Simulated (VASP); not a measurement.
# CeCr2Si2C (P4/mmm) in VASP: single point with PBE

Aim: the single point of CeCr2Si2C with PBE.

All numbers are computed with VASP 6.6.1; they aren't measurements. Logs are shortened: lines on timing, memory, paths and dates and some standing lists are left out, and cuts for length are marked.

**1. The structure**

The structure is tetragonal, space group P4/mmm (No. 123). The conventional cell has a = 3.981 Å, b = 3.981 Å, c = 5.243 Å, α = 90.00°, β = 90.00°, γ = 90.00°. Ce (site symmetry 4/mmm) is surrounded by 2 C at 2.62 Å. Si (site symmetry 4mm) has 1 Si at 2.35 Å and 4 Cr at 2.46 Å as nearest neighbours. Around Cr (site symmetry mmm) lie 2 C at 1.99 Å. Around C (site symmetry 4/mmm) lie 4 Cr at 1.99 Å.

**2. Single point, PBE**

File INCAR:

```
SYSTEM = CeCr2Si2C
  PREC = Accurate
  ENCUT = 520
  EDIFF = 1E-6
  ISMEAR = -1
  SIGMA = 0.1
  LREAL = .FALSE.
  LASPH = .TRUE.
  NELM = 100
  ALGO = Normal
  ISIF = 2
  LWAVE = .FALSE.
  LCHARG = .FALSE.
  GGA = PE
  NBANDS = 33
```

File KPOINTS:

```
regular mesh
0
G
  6 6 5
  0 0 0
```

File POSCAR:

```
CeCr2Si2C
1.0
    3.9806270000      0.0000000000      0.0000000000
    0.0000000000      3.9806270000      0.0000000000
    0.0000000000      0.0000000000      5.2430430000
Ce Si Cr C
1 2 2 1
Direct
    0.0000000000      0.0000000000      0.0000000000
    0.5000000000      0.5000000000      0.2240000000
    0.5000000000      0.5000000000      0.7760000000
    0.0000000000      0.5000000000      0.5000000000
    0.5000000000      0.0000000000      0.5000000000
    0.0000000000      0.0000000000      0.5000000000
```

Potentials or basis: VASP PAW PBE potentials, release 64 (Ce, Si, Cr_pv, C).

On the command line:

```console
$ cat potpaw_PBE.64/Ce/POTCAR potpaw_PBE.64/Si/POTCAR potpaw_PBE.64/Cr_pv/POTCAR potpaw_PBE.64/C/POTCAR > POTCAR
$ mpirun -np 1 vasp_std > vasp.out
```

OUTCAR:

```text
SYSTEM = CeCr2Si2C
   PREC = Accurate
   ENCUT = 520
   EDIFF = 1E-6
   ISMEAR = -1
   LREAL = .FALSE.
   LASPH = .TRUE.
   NELM = 100
   ISIF = 2
   GGA = PE

 ion  position               nearest neighbor table
   1  0.000  0.000  0.000-   6 2.62   6 2.62   2 3.05   3 3.05   2 3.05   3 3.05   2 3.05   3 3.05
                             2 3.05   3 3.05
   2  0.500  0.500  0.224-   3 2.35   4 2.46   5 2.46   5 2.46   4 2.46   3 2.89   1 3.05   1 3.05
                             1 3.05   1 3.05
   3  0.500  0.500  0.776-   2 2.35   4 2.46   5 2.46   5 2.46   4 2.46   2 2.89   1 3.05   1 3.05
                             1 3.05   1 3.05
   4  0.000  0.500  0.500-   6 1.99   6 1.99   2 2.46   3 2.46   2 2.46   3 2.46   5 2.81   5 2.81
                             5 2.81   5 2.81
   5  0.500  0.000  0.500-   6 1.99   6 1.99   2 2.46   2 2.46   3 2.46   3 2.46   4 2.81   4 2.81
                             4 2.81   4 2.81
   6  0.000  0.000  0.500-   4 1.99   5 1.99   4 1.99   5 1.99   1 2.62   1 2.62

  LATTYP: Found a simple tetragonal cell.
 ALAT       =     3.9806270000
 C/A-ratio  =     1.3171399882

  Lattice vectors:

 A1 = (   3.9806270000,   0.0000000000,   0.0000000000)
 A2 = (   0.0000000000,   3.9806270000,   0.0000000000)
 A3 = (   0.0000000000,   0.0000000000,   5.2430430000)

Analysis of symmetry for initial positions (statically):
=====================================================================
 Subroutine PRICEL returns:
 Original cell was already a primitive cell.

 Routine SETGRP: Setting up the symmetry group for a
 simple tetragonal supercell.

 Subroutine GETGRP returns: Found 16 space group operations
 (whereof 16 operations were pure point group operations)
 out of a pool of 16 trial point group operations.

The static configuration has the point symmetry D_4h.

Analysis of symmetry for dynamics (positions and initial velocities):
=====================================================================
 Subroutine PRICEL returns:
 Original cell was already a primitive cell.

 Routine SETGRP: Setting up the symmetry group for a
 simple tetragonal supercell.

 Subroutine GETGRP returns: Found 16 space group operations
 (whereof 16 operations were pure point group operations)
 out of a pool of 16 trial point group operations.

The dynamic configuration has the point symmetry D_4h.

 Subroutine INISYM returns: Found 16 space group operations
 (whereof 16 operations are pure point group operations),
 and found     1 'primitive' translations

----------------------------------------------------------------------------------------

                                     Primitive cell

  volume of cell :      83.0781

  direct lattice vectors                    reciprocal lattice vectors
     3.980627000  0.000000000  0.000000000     0.251216705  0.000000000  0.000000000
     0.000000000  3.980627000  0.000000000     0.000000000  0.251216705  0.000000000
     0.000000000  0.000000000  5.243043000     0.000000000  0.000000000  0.190728934

  length of vectors
     3.980627000  3.980627000  5.243043000     0.251216705  0.251216705  0.190728934

  position of ions in fractional coordinates (direct lattice)
     0.000000000  0.000000000  0.000000000
     0.500000000  0.500000000  0.224000000
     0.500000000  0.500000000  0.776000000
     0.000000000  0.500000000  0.500000000
     0.500000000  0.000000000  0.500000000
     0.000000000  0.000000000  0.500000000

  ion indices of the primitive-cell ions
   primitive index   ion index
                 1           1
                 2           2
                 3           3
                 4           4
                 5           5
                 6           6

----------------------------------------------------------------------------------------

 KPOINTS: regular mesh

Automatic generation of k-mesh.
 Grid dimensions read from file:
 generate k-points for:    6    6    5

 Generating k-lattice:

  Cartesian coordinates                     Fractional coordinates (reciprocal lattice)
     0.041869451  0.000000000  0.000000000     0.166666667  0.000000000  0.000000000
     0.000000000  0.041869451  0.000000000     0.000000000  0.166666667  0.000000000
     0.000000000  0.000000000  0.038145787     0.000000000  0.000000000  0.200000000

  Length of vectors
     0.041869451  0.041869451  0.038145787

  Shift w.r.t. Gamma in fractional coordinates (k-lattice)
     0.000000000  0.000000000  0.000000000

 Subroutine IBZKPT returns following result:
 ===========================================

 Found     30 irreducible k-points:

 Following reciprocal coordinates:
            Coordinates               Weight
  0.000000  0.000000  0.000000      1.000000
  0.166667  0.000000  0.000000      4.000000
  0.333333  0.000000  0.000000      4.000000
  0.500000  0.000000  0.000000      2.000000
  0.166667  0.166667  0.000000      4.000000
  0.333333  0.166667  0.000000      8.000000
[... 16 lines left out ...]
  0.333333  0.000000  0.400000      8.000000
  0.500000  0.000000  0.400000      4.000000
 [... further k-points ...]
   k-points           NKPTS =     30   k-points in BZ     NKDIM =     30   number of bands    NBANDS=     33
   number of dos      NEDOS =    301   number of ions     NIONS =      6
   total plane-waves  NPLWV =  36000
   dimension x,y,z NGX =    30 NGY =   30 NGZ =   40
   dimension x,y,z NGXF=    60 NGYF=   60 NGZF=   80
   ions per type =               1   2   2   1
   NGX,Y,Z   is equivalent  to a cutoff of  12.53, 12.53, 12.68 a.u.
   NGXF,Y,Z  is equivalent  to a cutoff of  25.06, 25.06, 25.37 a.u.
 SYSTEM =  CeCr2Si2C
   PREC   = accura    normal or accurate (medium, high low for compatibility)
   ISTART =      0    job   : 0-new  1-cont  2-samecut
   ICHARG =      2    charge: 1-file 2-atom 10-const
   ISPIN  =      1    spin polarized calculation?
   LNONCOLLINEAR =      F non collinear calculations
   LSORBIT =      F    spin-orbit coupling
   LASPH  =      T    aspherical Exc in radial PAW
   ENCUT  =  520.0 eV  38.22 Ry    6.18 a.u.   7.40  7.40  9.75*2*pi/ulx,y,z
   NELM   =    100;   NELMIN=  2; NELMDL= -5     # of ELM steps
   EDIFF  = 0.1E-05   stopping-criterion for ELM
   LREAL  =      F    real-space projection
   EDIFFG = 0.1E-04   stopping-criterion for IOM
   NSW    =      0    number of steps for IOM
   IBRION =     -1    ionic relax: 0-MD 1-quasi-New 2-CG
   NFREE  =      0    steps in history (QN), initial steepest desc. (CG)
   ISIF   =      2    stress and relaxation
   ISYM   =      2    0-nonsym 1-usesym 2-fastsym
   POTIM  = 0.5000    time-step for ionic-motion
   TEBEG  =    0.0;   TEEND  =   0.0 temperature during run
   PSTRESS=    0.0 pullay stress
   NELECT =      48.0000    total number of electrons
   NUPDOWN=      -1.0000    fix difference up-down
   EMIN   =  10.00;   EMAX   =-10.00  energy-range for DOS
   EFERMI =   0.00;   METHOD = LEGACY
   ISMEAR =    -1;   SIGMA  =   0.10  broadening in eV -4-tet -1-fermi 0-gaus
   EFERMI_NEDOS =   21; number of points for ismear=-14 and -15
   IALGO  =     38    algorithm
   IMIX   =      4    mixing-type and parameters
     AMIX     =   0.40;   BMIX     =  1.00
     AMIX_MAG =   1.60;   BMIX_MAG =  1.00
  volume/ion in A,a.u.               =      13.85        93.44
  Fermi-wavevector in a.u.,A,eV,Ry     =   1.363515  2.576669 25.295570  1.859172
  Thomas-Fermi vector in A             =   2.489911
   LORBIT       =      0    0 simple, 1 ext, 2 COOP (PROOUT), +10 PAW based schemes
   GGA     = PE    functional components
   LHFCALC =     F    Hartree Fock is set to
   AEXX    =    0.0000 exact exchange contribution
   IVDW    =     0    specifies the selected vdW correction
   LEPSILON=     F    determine dielectric tensor
   LRPA    =     F    only Hartree local field effects (RPA)
 non-spin polarized calculation
  energy-cutoff  :      520.00
  volume of cell :       83.08
 maximum number of plane-waves:      2275
 NGX is ok and might be reduce to    30
   NGX = 15   NGY = 15   NGZ = 19

 number of electron      48.0000036 magnetization

 Free energy of the ion-electron system (eV)
  ---------------------------------------------------
  ext. energy  EPLUGINS =         0.00000000
  ---------------------------------------------------
  free energy    TOTEN  =       -48.10009672 eV

  energy without entropy =      -47.89580406  energy(sigma->0) =      -47.99795039

 E-fermi :   9.9479     XC(G=0): -12.1068

 val. band max:        9.9286024925   @ k =   0.5000   0.1667   0.0000
 cond. band min:       9.9588049148   @ k =   0.3333   0.0000   0.2000
 fundamental gap:      0.0302024223
 Fermi energy:         9.9478987882

 k-point     1 :       0.0000    0.0000    0.0000
  band No.  band energies     occupation
      1     -33.2461      2.00000
      2     -33.2461      2.00000
      3     -33.0742      2.00000
      4     -33.0310      2.00000
      5     -32.9637      2.00000
      6     -32.9637      2.00000
[... 25 lines left out ...]
     32      11.5686      0.00000
     33      11.6042      0.00000

 k-point     2 :       0.1667    0.0000    0.0000
  band No.  band energies     occupation
      1     -33.2398      2.00000
      2     -33.2390      2.00000
      3     -33.0712      2.00000
      4     -33.0338      2.00000
      5     -32.9723      2.00000
      6     -32.9709      2.00000
[... 25 lines left out ...]
     32      11.1328      0.00001
     33      11.5937      0.00000
[... 754 lines left out ...]
     32      10.8939      0.00016
     33      11.1911      0.00001

 k-point    24 :       0.5000    0.0000    0.4000
  band No.  band energies     occupation
      1     -33.2179      2.00000
      2     -33.2147      2.00000
      3     -33.0523      2.00000
      4     -33.0521      2.00000
      5     -33.0010      2.00000
      6     -32.9954      2.00000
[... 25 lines left out ...]
     32      10.8698      0.00020
     33      11.4478      0.00000

 [... further k-points ...]

------------------------ aborting loop because EDIFF is reached ----------------------------------------

  FORCE on cell =-STRESS in cart. coord.  units (eV):
  Direction    XX          YY          ZZ          XY          YZ          ZX
  --------------------------------------------------------------------------------------
  -------------------------------------------------------------------------------------
  Total        0.0393937      0.0393937      1.0477356      0.0000000      0.0000000     -0.0000000
  in kB        0.7597159      0.7597159     20.2057937      0.0000000      0.0000000     -0.0000000
  external PRESSURE =       7.2417418 kB  Pullay stress =       0.0000000 kB

 VOLUME and BASIS-vectors are now :
 -----------------------------------------------------------------------------
  energy-cutoff  :      520.00
  volume of cell :       83.08
      direct lattice vectors                 reciprocal lattice vectors
     3.980627000  0.000000000  0.000000000     0.251216705  0.000000000  0.000000000
     0.000000000  3.980627000  0.000000000     0.000000000  0.251216705  0.000000000
     0.000000000  0.000000000  5.243043000     0.000000000  0.000000000  0.190728934

 POSITION                                       TOTAL-FORCE (eV/Angst)
 -----------------------------------------------------------------------------------
      0.00000      0.00000      0.00000        -0.000000     -0.000000      0.000000
      1.99031      1.99031      1.17444         0.000000     -0.000000      0.508490
      1.99031      1.99031      4.06860        -0.000000      0.000000     -0.508490
      0.00000      1.99031      2.62152        -0.000000     -0.000000      0.000000
      1.99031      0.00000      2.62152        -0.000000     -0.000000      0.000000
      0.00000      0.00000      2.62152        -0.000000     -0.000000      0.000000
 -----------------------------------------------------------------------------------
    total drift:                                0.000000     -0.000000     -0.000000

  FREE ENERGIE OF THE ION-ELECTRON SYSTEM (eV)
  ---------------------------------------------------
  free  energy   TOTEN  =       -48.1000967173 eV

  energy  without entropy=      -47.8958040582  energy(sigma->0) =      -47.99795039
```

Run time: 2.7 min. Hardware: 1 thread of Intel Xeon Platinum 8488C (Sapphire Rapids), shared host; peak memory 0.25 GiB.

What came out:

- Free energy: -48.1001 eV
- Pressure: 0.7 GPa
- Largest force: 0.508 eV/Å
- Band gap on the k mesh: none (metal or under the smearing width)

Forces on the atoms (eV/Å):
```
Ce   0.000  0.000  0.000
Si   0.000  0.000  0.508
Si   0.000  0.000 -0.508
Cr   0.000  0.000  0.000
Cr   0.000  0.000  0.000
C    0.000  0.000  0.000
```

Caveat: without U or exact exchange the f levels are misplaced, which can shift volumes.
